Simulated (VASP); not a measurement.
# Na16HF15 (a cell with a defect) in VASP: relaxation of the atoms with PBE

Aim: the relaxation of the atoms of Na16HF15 (a cell with a defect) with PBE.

All numbers are computed with VASP 6.6.1; they aren't measurements. Logs are shortened: lines on timing, memory, paths and dates and some standing lists are left out, and cuts for length are marked.

### 1 Starting point

The cell holds a defect, 32 atoms: a = 8.165 Å, b = 8.165 Å, c = 8.165 Å, α = 109.47°, β = 109.47°, γ = 109.47°.

The cell was built by a generator and needn't be a form met in nature.

### 2 Relaxation of the atoms, PBE

INCAR

```
PREC     = Accurate       # precision mode
ENCUT    = 520            # plane-wave cutoff, eV
EDIFF    = 1E-6           # SCF threshold, eV
ISMEAR   = -1             # smearing method
SIGMA    = 0.01           # smearing width, eV
LREAL    = Auto         
LASPH    = True           # aspherical terms in the spheres
NELM     = 80             # most SCF steps
ALGO     = Normal         # electronic algorithm
ISIF     = 2              # what is computed and relaxed
LWAVE    = False          # write WAVECAR
LCHARG   = False          # write CHGCAR
GGA      = PE             # functional
IBRION   = 2              # ionic algorithm
NSW      = 100            # ionic steps
EDIFFG   = -0.02          # ionic threshold
KPAR     = 2            
NCORE    = 2
```

KPOINTS

```
Automatic mesh
0
Gamma
  2 2 2
  0.5 0.5 0.5
```

POSCAR

```
Na16HF15
1.0
   -4.7138626500      4.7138626500      4.7138626500
    4.7138626500     -4.7138626500      4.7138626500
    4.7138626500      4.7138626500     -4.7138626500
Na F H
16 15 1
Direct
    0.0000000000      0.0000000000      0.0000000000
    0.0000000000      0.2500000000      0.7500000000
    0.0000000000      0.5000000000      0.5000000000
    0.0000000000      0.7500000000      0.2500000000
    0.2500000000      0.0000000000      0.7500000000
    0.2500000000      0.2500000000      0.5000000000
    0.2500000000      0.5000000000      0.2500000000
    0.2500000000      0.7500000000      0.0000000000
    0.5000000000      0.0000000000      0.5000000000
    0.5000000000      0.2500000000      0.2500000000
    0.5000000000      0.5000000000      0.0000000000
    0.5000000000      0.7500000000      0.7500000000
    0.7500000000      0.0000000000      0.2500000000
    0.7500000000      0.2500000000      0.0000000000
    0.7500000000      0.5000000000      0.7500000000
    0.7500000000      0.7500000000      0.5000000000
    0.0000000000      0.0000000000      0.5000000000
    0.0000000000      0.2500000000      0.2500000000
    0.0000000000      0.5000000000      0.0000000000
    0.0000000000      0.7500000000      0.7500000000
    0.2500000000      0.0000000000      0.2500000000
    0.2500000000      0.2500000000      0.0000000000
    0.2500000000      0.5000000000      0.7500000000
    0.2500000000      0.7500000000      0.5000000000
    0.5000000000      0.0000000000      0.0000000000
    0.5000000000      0.2500000000      0.7500000000
    0.5000000000      0.7500000000      0.2500000000
    0.7500000000      0.0000000000      0.7500000000
    0.7500000000      0.2500000000      0.5000000000
    0.7500000000      0.5000000000      0.2500000000
    0.7500000000      0.7500000000      0.0000000000
    0.5000000000      0.5000000000      0.5000000000
```

Potentials or basis: VASP PAW PBE potentials, release 64 (Na_pv, F, H).

Launch:

```sh
$ cat potpaw_PBE.64/Na_pv/POTCAR potpaw_PBE.64/F/POTCAR potpaw_PBE.64/H/POTCAR > POTCAR
$ mpirun -np 4 vasp_std > vasp.out
```

OUTCAR:

```text
PREC = Accurate
   ENCUT = 520
   EDIFF = 1E-6
   ISMEAR = -1
   LREAL = Auto
   LASPH = True
   NELM = 80
   ISIF = 2
   GGA = PE
   IBRION = 2
   NSW = 100
   EDIFFG = -0.02

 ion  position               nearest neighbor table
   1  0.000  0.000  0.000-
   2  0.000  0.250  0.750-
   3  0.000  0.500  0.500-
   4  0.000  0.750  0.250-
   5  0.250  0.000  0.750-
   6  0.250  0.250  0.500-
[... 24 lines left out ...]
  31  0.750  0.750  0.000-
  32  0.500  0.500  0.500-

  LATTYP: Found a body centered cubic cell.
 ALAT       =     9.4277253000

  Lattice vectors:

 A1 = (  -4.7138626500,   4.7138626500,   4.7138626500)
 A2 = (   4.7138626500,  -4.7138626500,   4.7138626500)
 A3 = (   4.7138626500,   4.7138626500,  -4.7138626500)

Analysis of symmetry for initial positions (statically):
=====================================================================
 Subroutine PRICEL returns:
 Original cell was already a primitive cell.

 Routine SETGRP: Setting up the symmetry group for a
 body centered cubic supercell.

 Subroutine GETGRP returns: Found 48 space group operations
 (whereof 12 operations were pure point group operations)
 out of a pool of 48 trial point group operations.

The static configuration has the point symmetry D_3d.
 The point group associated with its full space group is O_h .

Analysis of symmetry for dynamics (positions and initial velocities):
=====================================================================
 Subroutine PRICEL returns:
 Original cell was already a primitive cell.

 Routine SETGRP: Setting up the symmetry group for a
 body centered cubic supercell.

 Subroutine GETGRP returns: Found 48 space group operations
 (whereof 12 operations were pure point group operations)
 out of a pool of 48 trial point group operations.

The dynamic configuration has the point symmetry D_3d.
 The point group associated with its full space group is O_h .

 Subroutine INISYM returns: Found 48 space group operations
 (whereof 12 operations are pure point group operations),
 and found     1 'primitive' translations

----------------------------------------------------------------------------------------

                                     Primitive cell

  volume of cell :     418.9776

  direct lattice vectors                    reciprocal lattice vectors
    -4.713862650  4.713862650  4.713862650     0.000000000  0.106070125  0.106070125
     4.713862650 -4.713862650  4.713862650     0.106070125  0.000000000  0.106070125
     4.713862650  4.713862650 -4.713862650     0.106070125  0.106070125  0.000000000

  length of vectors
     8.164649610  8.164649610  8.164649610     0.150005809  0.150005809  0.150005809

  position of ions in fractional coordinates (direct lattice)
     0.000000000  0.000000000  0.000000000
     0.000000000  0.250000000  0.750000000
     0.000000000  0.500000000  0.500000000
     0.000000000  0.750000000  0.250000000
     0.250000000  0.000000000  0.750000000
     0.250000000  0.250000000  0.500000000
[... 24 lines left out ...]
     0.750000000  0.750000000  0.000000000
     0.500000000  0.500000000  0.500000000

  ion indices of the primitive-cell ions
   primitive index   ion index
                 1           1
                 2           2
                 3           3
                 4           4
                 5           5
                 6           6
[... 24 lines left out ...]
                31          31
                32          32

----------------------------------------------------------------------------------------

 KPOINTS: Automatic mesh

Automatic generation of k-mesh.
 Grid dimensions read from file:
 generate k-points for:    2    2    2

 Generating k-lattice:

  Cartesian coordinates                     Fractional coordinates (reciprocal lattice)
     0.000000000  0.053035062  0.053035062     0.500000000  0.000000000  0.000000000
     0.053035062  0.000000000  0.053035062     0.000000000  0.500000000  0.000000000
     0.053035062  0.053035062  0.000000000     0.000000000  0.000000000  0.500000000

  Length of vectors
     0.075002905  0.075002905  0.075002905

  Shift w.r.t. Gamma in fractional coordinates (k-lattice)
     0.500000000  0.500000000  0.500000000

 Subroutine IBZKPT returns following result:
 ===========================================

 Found      2 irreducible k-points:

 Following reciprocal coordinates:
            Coordinates               Weight
  0.250000  0.250000  0.250000      2.000000
 -0.250000  0.250000  0.250000      6.000000
   k-points           NKPTS =      2   k-points in BZ     NKDIM =      2   number of bands    NBANDS=    130
   number of dos      NEDOS =    301   number of ions     NIONS =     32
   total plane-waves  NPLWV = 262144
   dimension x,y,z NGX =    64 NGY =   64 NGZ =   64
   dimension x,y,z NGXF=   128 NGYF=  128 NGZF=  128
   ions per type =              16  15   1
   NGX,Y,Z   is equivalent  to a cutoff of  13.03, 13.03, 13.03 a.u.
   NGXF,Y,Z  is equivalent  to a cutoff of  26.06, 26.06, 26.06 a.u.
 SYSTEM =  unknown system
   PREC   = accura    normal or accurate (medium, high low for compatibility)
   ISTART =      0    job   : 0-new  1-cont  2-samecut
   ICHARG =      2    charge: 1-file 2-atom 10-const
   ISPIN  =      1    spin polarized calculation?
   LNONCOLLINEAR =      F non collinear calculations
   LSORBIT =      F    spin-orbit coupling
   LASPH  =      T    aspherical Exc in radial PAW
   ENCUT  =  520.0 eV  38.22 Ry    6.18 a.u.  15.18 15.18 15.18*2*pi/ulx,y,z
   NELM   =     80;   NELMIN=  2; NELMDL= -5     # of ELM steps
   EDIFF  = 0.1E-05   stopping-criterion for ELM
   LREAL  =      T    real-space projection
   EDIFFG = -.2E-01   stopping-criterion for IOM
   NSW    =    100    number of steps for IOM
   IBRION =      2    ionic relax: 0-MD 1-quasi-New 2-CG
   NFREE  =      1    steps in history (QN), initial steepest desc. (CG)
   ISIF   =      2    stress and relaxation
   ISYM   =      2    0-nonsym 1-usesym 2-fastsym
   POTIM  = 0.5000    time-step for ionic-motion
   TEBEG  =    0.0;   TEEND  =   0.0 temperature during run
   PSTRESS=    0.0 pullay stress
   NELECT =     218.0000    total number of electrons
   NUPDOWN=      -1.0000    fix difference up-down
   EMIN   =  10.00;   EMAX   =-10.00  energy-range for DOS
   EFERMI =   0.00;   METHOD = LEGACY
   ISMEAR =    -1;   SIGMA  =   0.01  broadening in eV -4-tet -1-fermi 0-gaus
   EFERMI_NEDOS =   21; number of points for ismear=-14 and -15
   IALGO  =     38    algorithm
   IMIX   =      4    mixing-type and parameters
     AMIX     =   0.40;   BMIX     =  1.00
     AMIX_MAG =   1.60;   BMIX_MAG =  1.00
  volume/ion in A,a.u.               =      13.09        88.36
  Fermi-wavevector in a.u.,A,eV,Ry     =   1.316730  2.488259 23.589481  1.733778
  Thomas-Fermi vector in A             =   2.446821
   LORBIT       =      0    0 simple, 1 ext, 2 COOP (PROOUT), +10 PAW based schemes
   GGA     = PE    functional components
   LHFCALC =     F    Hartree Fock is set to
   AEXX    =    0.0000 exact exchange contribution
   IVDW    =     0    specifies the selected vdW correction
   LEPSILON=     F    determine dielectric tensor
   LRPA    =     F    only Hartree local field effects (RPA)
 conjugate gradient relaxation of ions
 non-spin polarized calculation
  energy-cutoff  :      520.00
  volume of cell :      418.98
 maximum number of plane-waves:     11326
 NGX is ok and might be reduce to    64
   NGX = 31   NGY = 31   NGZ = 31

--------------------------------------- Ionic step        1  -------------------------------------------

 number of electron     217.9999587 magnetization

 Free energy of the ion-electron system (eV)
  ---------------------------------------------------
  ext. energy  EPLUGINS =         0.00000000
  ---------------------------------------------------
  free energy    TOTEN  =      -133.62252804 eV

  energy without entropy =     -133.62252804  energy(sigma->0) =     -133.62252804

------------------------ aborting loop because EDIFF is reached ----------------------------------------

  FORCE on cell =-STRESS in cart. coord.  units (eV):
  Direction    XX          YY          ZZ          XY          YZ          ZX
  --------------------------------------------------------------------------------------
  -------------------------------------------------------------------------------------
  Total       -0.8410055     -0.8410055     -0.8410055     -0.0000000      0.0000000     -0.0000000
  in kB       -3.2160194     -3.2160194     -3.2160194     -0.0000000      0.0000000     -0.0000000
  external PRESSURE =      -3.2160194 kB  Pullay stress =       0.0000000 kB
[... 315 lines left out ...]
  energy  without entropy=     -133.6259673864  energy(sigma->0) =     -133.62596739

--------------------------------------- Ionic step        6  -------------------------------------------

 number of electron     217.9999642 magnetization

 Free energy of the ion-electron system (eV)
  ---------------------------------------------------
  ext. energy  EPLUGINS =         0.00000000
  ---------------------------------------------------
  free energy    TOTEN  =      -133.62631774 eV

  energy without entropy =     -133.62631774  energy(sigma->0) =     -133.62631774

 E-fermi :  -0.1434     XC(G=0):  -8.8579

 val. band max:       -0.4377759026   @ k =   0.2500   0.2500   0.2500
 cond. band min:       4.5177578653   @ k =  -0.2500   0.2500   0.2500
 fundamental gap:      4.9555337680
 Fermi energy:        -0.1434289462

 k-point     1 :       0.2500    0.2500    0.2500
  band No.  band energies     occupation
      1     -21.9838      2.00000
      2     -21.9838      2.00000
      3     -21.9838      2.00000
      4     -21.9633      2.00000
      5     -21.9583      2.00000
      6     -21.9583      2.00000
[... 113 lines left out ...]
    120       8.6957      0.00000
    121       8.6957      0.00000

 k-point     2 :      -0.2500    0.2500    0.2500
  band No.  band energies     occupation
      1     -22.0952      2.00000
      2     -22.0933      2.00000
      3     -22.0933      2.00000
      4     -22.0822      2.00000
      5     -21.9778      2.00000
      6     -21.9606      2.00000
[... 113 lines left out ...]
    120       8.8940      0.00000
    121       8.8940      0.00000
 [bands above 121 left out]

------------------------ aborting loop because EDIFF is reached ----------------------------------------

  FORCE on cell =-STRESS in cart. coord.  units (eV):
  Direction    XX          YY          ZZ          XY          YZ          ZX
  --------------------------------------------------------------------------------------
  -------------------------------------------------------------------------------------
  Total       -0.7494551     -0.7494551     -0.7494551      0.0000000      0.0000000      0.0000000
  in kB       -2.8659290     -2.8659290     -2.8659290      0.0000000      0.0000000      0.0000000
  external PRESSURE =      -2.8659290 kB  Pullay stress =       0.0000000 kB
[... 47 lines left out ...]
  FREE ENERGIE OF THE ION-ELECTRON SYSTEM (eV)
  ---------------------------------------------------
  free  energy   TOTEN  =      -133.6263177411 eV

  energy  without entropy=     -133.6263177411  energy(sigma->0) =     -133.62631774

 reached required accuracy - stopping structural energy minimisation
```

It took 3.3 min on 4 MPI ranks of Intel Xeon Platinum 8488C (Sapphire Rapids), shared host; peak memory 0.41 GiB.

Results:

```yaml
Free_energy: -133.6263 eV
Energy_gained_by_relaxing: 0.1 meV/atom
Ionic_steps: 6
Pressure_after_relaxing: -0.3 GPa
Largest_force_after_relaxing: 0.013 eV/Å
Band_gap_on_the_k_mesh: 4.96 eV, indirect (least direct gap 4.97 eV)
```

Forces on the atoms (eV/Å):
```
Na   0.000  0.000  0.000
Na   0.000  0.000  0.000
Na   0.000  0.000  0.000
Na   0.000  0.000  0.000
Na   0.000  0.000  0.000
Na   0.000  0.000  0.002
Na   0.000  0.002  0.000
Na   0.000  0.000  0.000
Na   0.000  0.000  0.000
Na   0.002  0.000  0.000
Na   0.000  0.000  0.000
Na  -0.002  0.000  0.000
Na   0.000  0.000  0.000
Na   0.000  0.000  0.000
Na   0.000 -0.002  0.000
Na   0.000  0.000 -0.002
F    0.000  0.000  0.000
F    0.000 -0.009 -0.009
F    0.000  0.000  0.000
F    0.000  0.009  0.009
F   -0.009  0.000 -0.009
F   -0.009 -0.009  0.000
F    0.009  0.000 -0.009
F    0.009 -0.009  0.000
F    0.000  0.000  0.000
F    0.000  0.009 -0.009
F    0.000 -0.009  0.009
F    0.009  0.000  0.009
F   -0.009  0.009  0.000
F   -0.009  0.000  0.009
F    0.009  0.009  0.000
H    0.000  0.000  0.000
```

Step by step:
```tsv
step	energy change (eV)	largest force (eV/Å)	pressure (GPa)
1	0.0000	0.0716	-0.32
2	-0.0013	0.0540	-0.30
3	-0.0029	0.0261	-0.30
4	-0.0028	0.0353	-0.28
5	-0.0034	0.0209	-0.30
6	-0.0038	0.0129	-0.29
```

Final structure:
```cif
data_structure
_symmetry_space_group_name_H-M 'P 1'
_symmetry_Int_Tables_number 1
_cell_length_a 8.1646
_cell_length_b 8.1646
_cell_length_c 8.1646
_cell_angle_alpha 109.471
_cell_angle_beta 109.471
_cell_angle_gamma 109.471
_cell_volume 418.98
loop_
_atom_site_label
_atom_site_type_symbol
_atom_site_fract_x
_atom_site_fract_y
_atom_site_fract_z
_atom_site_occupancy
Na1 Na 0.00000 0.00000 0.00000 1
Na2 Na 0.00000 0.25000 0.75000 1
Na3 Na 0.00000 0.50000 0.50000 1
Na4 Na 0.00000 0.75000 0.25000 1
Na5 Na 0.25000 0.00000 0.75000 1
Na6 Na 0.24824 0.24824 0.50000 1
Na7 Na 0.24824 0.50000 0.24824 1
Na8 Na 0.25000 0.75000 0.00000 1
Na9 Na 0.50000 0.00000 0.50000 1
Na10 Na 0.50000 0.24824 0.24824 1
Na11 Na 0.50000 0.50000 0.00000 1
Na12 Na 0.50000 0.75176 0.75176 1
Na13 Na 0.75000 0.00000 0.25000 1
Na14 Na 0.75000 0.25000 0.00000 1
Na15 Na 0.75176 0.50000 0.75176 1
Na16 Na 0.75176 0.75176 0.50000 1
F1 F 0.00000 0.00000 0.50000 1
F2 F 0.99958 0.24979 0.24979 1
F3 F 0.00000 0.50000 0.00000 1
F4 F 0.00042 0.75021 0.75021 1
F5 F 0.24979 0.99958 0.24979 1
F6 F 0.24979 0.24979 0.99958 1
F7 F 0.24979 0.50000 0.75021 1
F8 F 0.24979 0.75021 0.50000 1
F9 F 0.50000 0.00000 0.00000 1
F10 F 0.50000 0.24979 0.75021 1
F11 F 0.50000 0.75021 0.24979 1
F12 F 0.75021 0.00042 0.75021 1
F13 F 0.75021 0.24979 0.50000 1
F14 F 0.75021 0.50000 0.24979 1
F15 F 0.75021 0.75021 0.00042 1
H1 H 0.50000 0.50000 0.50000 1
```
